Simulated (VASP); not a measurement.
# MnSi with optB86b-vdW + U: from relaxation to properties, part 2 of 11

How well does optB86b-vdW + U reproduce what experiment finds for MnSi? The cell is relaxed first, and properties follow on it. The start is a cell from a database of measured crystal structures.

VASP 6.6.1; optB86b-vdW, DFT+U (Mn d 4 eV), spin-polarised from a ferromagnetic start; plane waves and PAW (Mn_pv, Si).

So far: Starting point; Full relaxation (optB86b-vdW + U).

The database entry behind the starting cell differs from later determinations by our own check (0.1 to 0.3 % short, probably kX units), so it need not match the best structure at ambient conditions.

### 2. Full relaxation (optB86b-vdW + U) (continued)

From OUTCAR (step 2):

```text
ion  position               nearest neighbor table
   1  0.138  0.138  0.138-   5 2.30   6 2.40   7 2.40   8 2.40   7 2.53   8 2.53   6 2.53   3 2.79
                             4 2.79   2 2.79   2 2.79   4 2.79   3 2.79
   2  0.362  0.862  0.638-   6 2.30   5 2.40   7 2.40   8 2.40   7 2.53   8 2.53   5 2.53   1 2.79
                             1 2.79   3 2.79   3 2.79   4 2.79   4 2.79
   3  0.638  0.362  0.862-   7 2.30   6 2.40   5 2.40   8 2.40   8 2.53   6 2.53   5 2.53   1 2.79
                             4 2.79   2 2.79   2 2.79   4 2.79   1 2.79
   4  0.862  0.638  0.362-   8 2.30   6 2.40   7 2.40   5 2.40   6 2.53   5 2.53   7 2.53   1 2.79
                             3 2.79   2 2.79   1 2.79   2 2.79   3 2.79
   5  0.846  0.846  0.846-   1 2.30   2 2.40   3 2.40   4 2.40   3 2.53   4 2.53   2 2.53   6 2.81
                             7 2.81   8 2.81   6 2.81   8 2.81   7 2.81
   6  0.654  0.154  0.346-   2 2.30   1 2.40   3 2.40   4 2.40   3 2.53   4 2.53   1 2.53   8 2.81
                             5 2.81   5 2.81   7 2.81   7 2.81   8 2.81
   7  0.346  0.654  0.154-   3 2.30   2 2.40   1 2.40   4 2.40   4 2.53   2 2.53   1 2.53   8 2.81
                             5 2.81   8 2.81   6 2.81   6 2.81   5 2.81
   8  0.154  0.346  0.654-   4 2.30   2 2.40   3 2.40   1 2.40   2 2.53   1 2.53   3 2.53   7 2.81
                             5 2.81   7 2.81   5 2.81   6 2.81   6 2.81

  LATTYP: Found a simple cubic cell.
 ALAT       =     4.5480000000

 Subroutine GETGRP returns: Found 12 space group operations
 (whereof  3 operations were pure point group operations)

The static configuration has the point symmetry C_3 .
 The point group associated with its full space group is T   .

 Found     11 irreducible k-points:

   k-points           NKPTS =     11   k-points in BZ     NKDIM =     11   number of bands    NBANDS=     56

   dimension x,y,z NGX =    30 NGY =   30 NGZ =   30
   dimension x,y,z NGXF=    60 NGYF=   60 NGZF=   60

   ENCUT  =  400.0 eV  29.40 Ry    5.42 a.u.   7.42  7.42  7.42*2*pi/ulx,y,z

   NELECT =      68.0000    total number of electrons

 k-points in reciprocal lattice and weights: Automatic mesh
   0.00000000  0.00000000  0.00000000       0.008
   0.20000000  0.00000000  0.00000000       0.048
   0.40000000  0.00000000  0.00000000       0.048
   0.20000000  0.20000000  0.00000000       0.096
   0.40000000  0.20000000  0.00000000       0.096
  -0.20000000  0.40000000  0.00000000       0.096
   0.40000000  0.40000000  0.00000000       0.096
   0.20000000  0.20000000  0.20000000       0.064
   0.40000000  0.20000000  0.20000000       0.192
   0.40000000  0.40000000  0.20000000       0.192
   0.40000000  0.40000000  0.40000000       0.064

atom =   1  type =  1  l = 2

 onsite density matrix

spin component  1

  0.8848 -0.0095 -0.0029 -0.0095 -0.0004
 -0.0095  0.8848  0.0018 -0.0095 -0.0024
 -0.0029  0.0018  0.8766  0.0012 -0.0000
 -0.0095 -0.0095  0.0012  0.8848  0.0027
 -0.0004 -0.0024 -0.0000  0.0027  0.8766

spin component  2

  0.1200  0.0067 -0.0045  0.0067  0.0117
  0.0067  0.1200 -0.0079  0.0067 -0.0097
 -0.0045 -0.0079  0.1431  0.0124 -0.0000
  0.0067  0.0067  0.0124  0.1200 -0.0019
  0.0117 -0.0097 -0.0000 -0.0019  0.1431

 occupancies and eigenvectors

  o =  0.1068  v =  0.0000  0.0000  0.0000  0.0000  0.0000  0.0402  0.6302  0.3706 -0.6704  0.1203      0.0000  0.0000  0.0000  0.0000  0.0000  0.0000  0.0000  0.0000  0.0000  0.0000
  o =  0.1068  v =  0.0000  0.0000  0.0000  0.0000  0.0000  0.7509 -0.4103  0.1203 -0.3406 -0.3706      0.0000  0.0000  0.0000  0.0000  0.0000  0.0000  0.0000  0.0000  0.0000  0.0000
  o =  0.1334  v =  0.0000  0.0000  0.0000  0.0000  0.0000 -0.5774 -0.5774 -0.0000 -0.5774  0.0000      0.0000  0.0000  0.0000  0.0000  0.0000  0.0000  0.0000  0.0000  0.0000  0.0000
  o =  0.1496  v =  0.0000  0.0000  0.0000  0.0000  0.0000  0.0694  0.2342 -0.9110 -0.3035 -0.1353      0.0000  0.0000  0.0000  0.0000  0.0000  0.0000  0.0000  0.0000  0.0000  0.0000
  o =  0.1496  v =  0.0000  0.0000  0.0000  0.0000  0.0000 -0.3104  0.2153  0.1353  0.0951 -0.9110      0.0000  0.0000  0.0000  0.0000  0.0000  0.0000  0.0000  0.0000  0.0000  0.0000
  o =  0.8658  v =  0.5774  0.5774 -0.0000  0.5774 -0.0000  0.0000  0.0000  0.0000  0.0000  0.0000      0.0000  0.0000  0.0000  0.0000  0.0000  0.0000  0.0000  0.0000  0.0000  0.0000
  o =  0.8759  v =  0.0233  0.1234  0.0244 -0.1467  0.9809  0.0000  0.0000  0.0000  0.0000  0.0000      0.0000  0.0000  0.0000  0.0000  0.0000  0.0000  0.0000  0.0000  0.0000  0.0000
  o =  0.8759  v = -0.1559  0.0981 -0.9809  0.0578  0.0244  0.0000  0.0000  0.0000  0.0000  0.0000      0.0000  0.0000  0.0000  0.0000  0.0000  0.0000  0.0000  0.0000  0.0000  0.0000
  o =  0.8950  v = -0.6433  0.7352  0.1681 -0.0919 -0.0951  0.0000  0.0000  0.0000  0.0000  0.0000      0.0000  0.0000  0.0000  0.0000  0.0000  0.0000  0.0000  0.0000  0.0000  0.0000
  o =  0.8950  v =  0.4775  0.3184 -0.0951 -0.7958 -0.1681  0.0000  0.0000  0.0000  0.0000  0.0000      0.0000  0.0000  0.0000  0.0000  0.0000  0.0000  0.0000  0.0000  0.0000  0.0000

atom =   2  type =  1  l = 2

 onsite density matrix

spin component  1

  0.8848  0.0095 -0.0029  0.0095 -0.0004
  0.0095  0.8848 -0.0018 -0.0095  0.0024
 -0.0029 -0.0018  0.8766 -0.0012  0.0000
  0.0095 -0.0095 -0.0012  0.8848 -0.0027
 -0.0004  0.0024  0.0000 -0.0027  0.8766

spin component  2

  0.1200 -0.0067 -0.0045 -0.0067  0.0117
 -0.0067  0.1200  0.0079  0.0067  0.0097
 -0.0045  0.0079  0.1431 -0.0124 -0.0000
 -0.0067  0.0067 -0.0124  0.1200  0.0019
  0.0117  0.0097 -0.0000  0.0019  0.1431

 occupancies and eigenvectors

  o =  0.1068  v =  0.0000  0.0000  0.0000  0.0000  0.0000  0.1564  0.7152 -0.3265 -0.5588 -0.2125      0.0000  0.0000  0.0000  0.0000  0.0000  0.0000  0.0000  0.0000  0.0000  0.0000
  o =  0.1068  v =  0.0000  0.0000  0.0000  0.0000  0.0000  0.7355  0.2324  0.2125  0.5032 -0.3265      0.0000  0.0000  0.0000  0.0000  0.0000  0.0000  0.0000  0.0000  0.0000  0.0000
  o =  0.1334  v =  0.0000  0.0000  0.0000  0.0000  0.0000  0.5774 -0.5774  0.0000 -0.5774 -0.0000      0.0000  0.0000  0.0000  0.0000  0.0000  0.0000  0.0000  0.0000  0.0000  0.0000
  o =  0.1496  v =  0.0000  0.0000  0.0000  0.0000  0.0000  0.0279 -0.2605 -0.8852  0.2884 -0.2542      0.0000  0.0000  0.0000  0.0000  0.0000  0.0000  0.0000  0.0000  0.0000  0.0000
  o =  0.1496  v =  0.0000  0.0000  0.0000  0.0000  0.0000 -0.3169 -0.1826  0.2542 -0.1343 -0.8852      0.0000  0.0000  0.0000  0.0000  0.0000  0.0000  0.0000  0.0000  0.0000  0.0000
[...]
spin component  2

  0.1200  0.0067  0.0045 -0.0067 -0.0117
  0.0067  0.1200  0.0079 -0.0067  0.0097
  0.0045  0.0079  0.1431  0.0124 -0.0000
 -0.0067 -0.0067  0.0124  0.1200 -0.0019
 -0.0117  0.0097 -0.0000 -0.0019  0.1431

 occupancies and eigenvectors

  o =  0.1068  v =  0.0000  0.0000  0.0000  0.0000  0.0000  0.5322 -0.7262  0.1578 -0.1940  0.3562      0.0000  0.0000  0.0000  0.0000  0.0000  0.0000  0.0000  0.0000  0.0000  0.0000
  o =  0.1068  v =  0.0000  0.0000  0.0000  0.0000  0.0000  0.5313  0.1953 -0.3562  0.7265  0.1578      0.0000  0.0000  0.0000  0.0000  0.0000  0.0000  0.0000  0.0000  0.0000  0.0000
  o =  0.1334  v =  0.0000  0.0000  0.0000  0.0000  0.0000  0.5774  0.5774  0.0000 -0.5774  0.0000      0.0000  0.0000  0.0000  0.0000  0.0000  0.0000  0.0000  0.0000  0.0000  0.0000
  o =  0.1496  v =  0.0000  0.0000  0.0000  0.0000  0.0000 -0.2452  0.2981  0.2925  0.0529  0.8733      0.0000  0.0000  0.0000  0.0000  0.0000  0.0000  0.0000  0.0000  0.0000  0.0000
  o =  0.1496  v =  0.0000  0.0000  0.0000  0.0000  0.0000  0.2026  0.1111  0.8733  0.3137 -0.2925      0.0000  0.0000  0.0000  0.0000  0.0000  0.0000  0.0000  0.0000  0.0000  0.0000
  o =  0.8658  v =  0.5774  0.5774  0.0000 -0.5774  0.0000  0.0000  0.0000  0.0000  0.0000  0.0000      0.0000  0.0000  0.0000  0.0000  0.0000  0.0000  0.0000  0.0000  0.0000  0.0000
  o =  0.8759  v =  0.1550 -0.1026 -0.9793  0.0524  0.0600  0.0000  0.0000  0.0000  0.0000  0.0000      0.0000  0.0000  0.0000  0.0000  0.0000  0.0000  0.0000  0.0000  0.0000  0.0000
  o =  0.8759  v = -0.0289 -0.1198  0.0600 -0.1487  0.9793  0.0000  0.0000  0.0000  0.0000  0.0000      0.0000  0.0000  0.0000  0.0000  0.0000  0.0000  0.0000  0.0000  0.0000  0.0000
  o =  0.8950  v = -0.7013  0.0153 -0.1563 -0.6860 -0.1134  0.0000  0.0000  0.0000  0.0000  0.0000      0.0000  0.0000  0.0000  0.0000  0.0000  0.0000  0.0000  0.0000  0.0000  0.0000
  o =  0.8950  v = -0.3872  0.8010 -0.1134  0.4138  0.1563  0.0000  0.0000  0.0000  0.0000  0.0000      0.0000  0.0000  0.0000  0.0000  0.0000  0.0000  0.0000  0.0000  0.0000  0.0000

 average (electrostatic) potential at core
       1 -65.9062       2 -65.9062       3 -65.9062       4 -65.9062       5 -80.8151
       6 -80.8151       7 -80.8151       8 -80.8151

 E-fermi :   8.9089

 spin component 1
 k-point     1 :       0.0000    0.0000    0.0000
  band No.  band energies     occupation
    ...
     35       5.7903      1.00000
     36       5.7903      1.00000
     37       6.3428      1.00000
     38       6.3428      1.00000
     39       6.3428      1.00000
     40       9.1739      0.00000
     41       9.1739      0.00000
     42       9.1739      0.00000
     43      10.0156      0.00000
     44      10.0156      0.00000
    ...

 k-point     2 :       0.2000    0.0000    0.0000
  band No.  band energies     occupation
    ...
     37       6.2753      1.00000
     38       6.3356      1.00000
     39       7.6717      1.00000
     40       8.1648      1.00000
     41       8.5076      1.00000
     42       8.9654      0.05515
     43       9.1768      0.00000
     44      10.4481      0.00000
     45      10.9311      0.00000
     46      10.9910      0.00000
    ...

 k-point     3 :       0.4000    0.0000    0.0000
  band No.  band energies     occupation
    ...
     38       6.2975      1.00000
     39       7.6637      1.00000
     40       7.9474      1.00000
     41       7.9711      1.00000
     42       8.0588      1.00000
     43      10.1313      0.00000
     44      10.9904      0.00000
     45      11.4189      0.00000
     46      11.4265      0.00000
     47      11.8831      0.00000
    ...

 k-point     4 :       0.2000    0.2000    0.0000
  band No.  band energies     occupation
    ...
     37       6.2931      1.00000
     38       6.7003      1.00000
     39       7.5514      1.00000
     40       8.1075      1.00000
     41       8.4064      1.00000
     42       9.0974      0.00000
     43       9.3343      0.00000
     44       9.7630      0.00000
     45      10.9607      0.00000
     46      11.2951      0.00000
    ...

 k-point     5 :       0.4000    0.2000    0.0000
  band No.  band energies     occupation
    ...
     37       5.9968      1.00000
     38       6.2176      1.00000
     39       7.6376      1.00000
     40       7.7939      1.00000
     41       8.7193      1.00000
     42       9.2324      0.00000
     43       9.3522      0.00000
     44      10.2268      0.00000
     45      10.6881      0.00000
     46      10.9631      0.00000
    ...

 k-point     6 :      -0.2000    0.4000    0.0000
  band No.  band energies     occupation
    ...
     37       6.1159      1.00000
     38       6.3196      1.00000
     39       7.5892      1.00000
     40       7.9542      1.00000
     41       8.5244      1.00000
     42       9.1510      0.00000
     43       9.8230      0.00000
     44       9.9737      0.00000
     45      10.5205      0.00000
     46      10.8510      0.00000
    ...

Total vdW correction in eV:     10.6370488

  Total       -0.0297990     -0.0297990     -0.0297990     -0.0000000      0.0000000      0.0000000
  in kB       -0.4067769     -0.4067769     -0.4067769     -0.0000000      0.0000000      0.0000000
  external PRESSURE =      -0.4067769 kB  Pullay stress =       0.0000000 kB

  energy-cutoff  :      400.00
  volume of cell :      117.37
      direct lattice vectors                 reciprocal lattice vectors
     4.896117913  0.000000000 -0.000000000     0.204243447 -0.000000000  0.000000000
     0.000000000  4.896117913  0.000000000    -0.000000000  0.204243447 -0.000000000
    -0.000000000  0.000000000  4.896117913     0.000000000 -0.000000000  0.204243447

 POSITION                                       TOTAL-FORCE (eV/Angst)
 -----------------------------------------------------------------------------------
      0.70679      0.70679      0.70679         0.001199      0.001199      0.001199
      1.74127      4.18932      3.15485        -0.001199     -0.001199      0.001199
      3.15485      1.74127      4.18932         0.001199     -0.001199     -0.001199
      4.18932      3.15485      1.74127        -0.001199      0.001199     -0.001199
      4.13312      4.13312      4.13312         0.001839      0.001839      0.001839
      3.21106      0.76300      1.68506        -0.001839     -0.001839      0.001839
      1.68506      3.21106      0.76300         0.001839     -0.001839     -0.001839
      0.76300      1.68506      3.21106        -0.001839      0.001839     -0.001839
 -----------------------------------------------------------------------------------
    total drift:                                0.000002     -0.000001      0.000000

  FREE ENERGIE OF THE ION-ELECTRON SYSTEM (eV)
  ---------------------------------------------------
  free  energy   TOTEN  =       -29.7664407535 eV

  energy  without entropy=      -29.7593255032  energy(sigma->0) =      -29.76288313

Total vdW correction in eV:     10.6371388

 reached required accuracy - stopping structural energy minimisation

 total charge
# of ion       s       p       d       tot
------------------------------------------
    1        0.290   6.273   5.029  11.593
    2        0.290   6.273   5.029  11.593
    3        0.290   6.273   5.029  11.593
    4        0.290   6.273   5.029  11.593
    5        0.798   0.814   0.000   1.612
    6        0.798   0.814   0.000   1.612
    7        0.798   0.814   0.000   1.612
    8        0.798   0.814   0.000   1.612
--------------------------------------------------
tot          4.353  28.352  20.117  52.821

 magnetization (x)
# of ion       s       p       d       tot
------------------------------------------
    1        0.004   0.000   3.754   3.759
    2        0.004   0.000   3.754   3.759
    3        0.004   0.000   3.754   3.759
    4        0.004   0.000   3.754   3.759
    5       -0.022  -0.162   0.000  -0.184
    6       -0.022  -0.162   0.000  -0.184
    7       -0.022  -0.162   0.000  -0.184
    8       -0.022  -0.162   0.000  -0.184
--------------------------------------------------
tot         -0.072  -0.646  15.017  14.299

[... 6 further parts left out ...]
```

CONTCAR:

```
MnSi
   1.00000000000000
     4.8961179130943142    0.0000000000000000   -0.0000000000000000
     0.0000000000000000    4.8961179130943142    0.0000000000000000
    -0.0000000000000000    0.0000000000000000    4.8961179130943142
  Mn              Si
     4     4
Direct
     0.1443578445720479    0.1443578445720479    0.1443578445720479
     0.3556421554279521    0.8556421554279522    0.6443578445720478
     0.6443578445720478    0.3556421554279521    0.8556421554279522
     0.8556421554279522    0.6443578445720478    0.3556421554279521
     0.8441625330919015    0.8441625330919015    0.8441625330919015
     0.6558374669080985    0.1558374669080985    0.3441625330919014
     0.3441625330919014    0.6558374669080985    0.1558374669080985
     0.1558374669080985    0.3441625330919014    0.6558374669080985
```

The magnetic state follows from one typed start and may not be the lowest. The k-mesh is coarse for a metal. A U on the itinerant d states of such a compound is hard to justify; it moves the bands at the Fermi level and favours large moments. The PAW data sets were made with PBE, which is usual practice but a small mismatch for other functionals. After so large a change of volume the plane waves of the start cell no longer fit, so the final stress carries a basis-set error. The run keeps the 12 symmetry operations of its start, so it cannot find a distortion of lower symmetry.

Relaxation path:

| step | energy less that of the first step (eV) | largest force (eV/Å) | pressure (GPa) | volume (Å³) |
| --- | --- | --- | --- | --- |
| 1 | 0.0000 | 0.5531 | 17.11 | 94.07 |
| 2 | -0.9522 | 0.2100 | 4.38 | 112.22 |
| 3 | -1.0227 | 0.1069 | -0.54 | 121.00 |
| 4 | -1.0240 | 0.1159 | -0.21 | 120.13 |
| 5 | -1.0241 | 0.1166 | -0.13 | 119.57 |
| 6 | -1.0246 | 0.1106 | -0.36 | 119.02 |
| 7 | -1.0183 | 0.1462 | 1.40 | 115.59 |
| 8 | -1.0259 | 0.1039 | -0.53 | 118.48 |
| 9 | -1.0270 | 0.1184 | 0.23 | 117.03 |
| 10 | -1.0275 | 0.1082 | -0.20 | 117.65 |
| 11 | -1.0302 | 0.0734 | -0.14 | 117.53 |
| 12 | -1.0319 | 0.0313 | -0.05 | 117.37 |
| 13 | -1.0308 | 0.0505 | 0.17 | 117.07 |
| 14 | -1.0322 | 0.0111 | 0.04 | 117.28 |
| 15 | -1.0322 | 0.0102 | 0.04 | 117.28 |
| 16 | -1.0322 | 0.0032 | -0.04 | 117.37 |

| conventional cell, symmetrised | before | after | change |
| --- | --- | --- | --- |
| a (Å) | 4.548 | 4.896 | +7.7 % |
| b (Å) | 4.548 | 4.896 | +7.7 % |
| c (Å) | 4.548 | 4.896 | +7.7 % |
| volume (Å³/atom) | 11.76 | 14.67 | +24.8 % |

The atoms that moved most (Å, as changes of fractional coordinates times the final cell):

| atom | dx | dy | dz | length |
| --- | --- | --- | --- | --- |
| Mn1 | 0.031 | 0.031 | 0.031 | 0.054 |
| Mn2 | -0.031 | -0.031 | 0.031 | 0.054 |
| Mn3 | 0.031 | -0.031 | -0.031 | 0.054 |
| Mn4 | -0.031 | 0.031 | -0.031 | 0.054 |
| Si5 | -0.009 | -0.009 | -0.009 | 0.016 |
| Si7 | -0.009 | 0.009 | 0.009 | 0.016 |
| Si8 | 0.009 | -0.009 | 0.009 | 0.016 |
| Si6 | 0.009 | 0.009 | -0.009 | 0.016 |

The relaxed structure:

```cif
data_structure
_symmetry_space_group_name_H-M 'P 1'
_symmetry_Int_Tables_number 1
_cell_length_a 4.8961
_cell_length_b 4.8961
_cell_length_c 4.8961
_cell_angle_alpha 90.000
_cell_angle_beta 90.000
_cell_angle_gamma 90.000
_cell_volume 117.37
loop_
_atom_site_label
_atom_site_type_symbol
_atom_site_fract_x
_atom_site_fract_y
_atom_site_fract_z
_atom_site_occupancy
Mn1 Mn 0.14436 0.14436 0.14436 1
Mn2 Mn 0.35564 0.85564 0.64436 1
Mn3 Mn 0.64436 0.35564 0.85564 1
Mn4 Mn 0.85564 0.64436 0.35564 1
Si5 Si 0.84416 0.84416 0.84416 1
Si6 Si 0.65584 0.15584 0.34416 1
Si7 Si 0.34416 0.65584 0.15584 1
Si8 Si 0.15584 0.34416 0.65584 1
```

Numbers from this step:

```
electrons                                         : 68
bands                                             : 56
irreducible k-points                              : 11
symmetry operations                               : 12
free energy (TOTEN)                               : -29.77 eV
energy at zero smearing                           : -29.76 eV
Fermi energy                                      : 8.909 eV
pressure                                          : -0.04068 GPa
moment of the cell, from the last line of the log : 13.57 μB
metallic                                          : yes
SCF cycles over all ionic steps                   : 154
```

Spin moment in the PAW sphere by atom:

| atom | spin moment in the PAW sphere (μB) |
| --- | --- |
| Mn1 | 3.76 |
| Mn2 | 3.76 |
| Mn3 | 3.76 |
| Mn4 | 3.76 |
| Si5 | -0.18 |
| Si6 | -0.18 |
| Si7 | -0.18 |
| Si8 | -0.18 |

It ends with a largest force of 0.003 eV/Å and a pressure of -0.04 GPa. The volume lies +24.8 % from that of the database's start. That is far more than a functional's usual error.

Measured cost of this study's runs, whether or not they are used above (VASP, optB86b-vdW+U, spin-polarised, MnSi, 8 atoms, cutoff 400 eV), all on 4 MPI ranks of Intel Xeon 6975P-C (Granite Rapids), shared host:

| run | k-mesh | runs | wall time |
| --- | --- | --- | --- |
| cell relaxation | 5×5×5 | 2 | 82 s to 7.9 min each |
| SCF | 5×5×5 | 8 | 24 to 82 s each |
| SCF and bands | 5×5×5 | 1 | 91 s |
| SCF and DOS | 7×7×7 | 1 | 78 s |
| finite displacements | 6×6×6 | 1 | 7.2 min |
| SCF and optical response | 7×7×7 | 1 | 80 s |

(Continued in part 3 of 11.)

[Lines on the potential files, build, host, timing and source positions are cut from VASP's logs without a mark.]

[Logs are printed without paths, hosts, clocks, repeated set-up lines and the standing remarks that a program may print on its own settings, such as how far it seeks lower states.]

[Hosts, paths, dates, database ids (printed as entryN), source tags and the programs' standing remarks are cut or masked in the printed files.]

[A measured line is paired with the nearest computed mode of its activity, which favours agreement.]

[In band tables of VASP the shares of atoms and orbitals are scaled to a sum of 1 inside the atoms' spheres.]
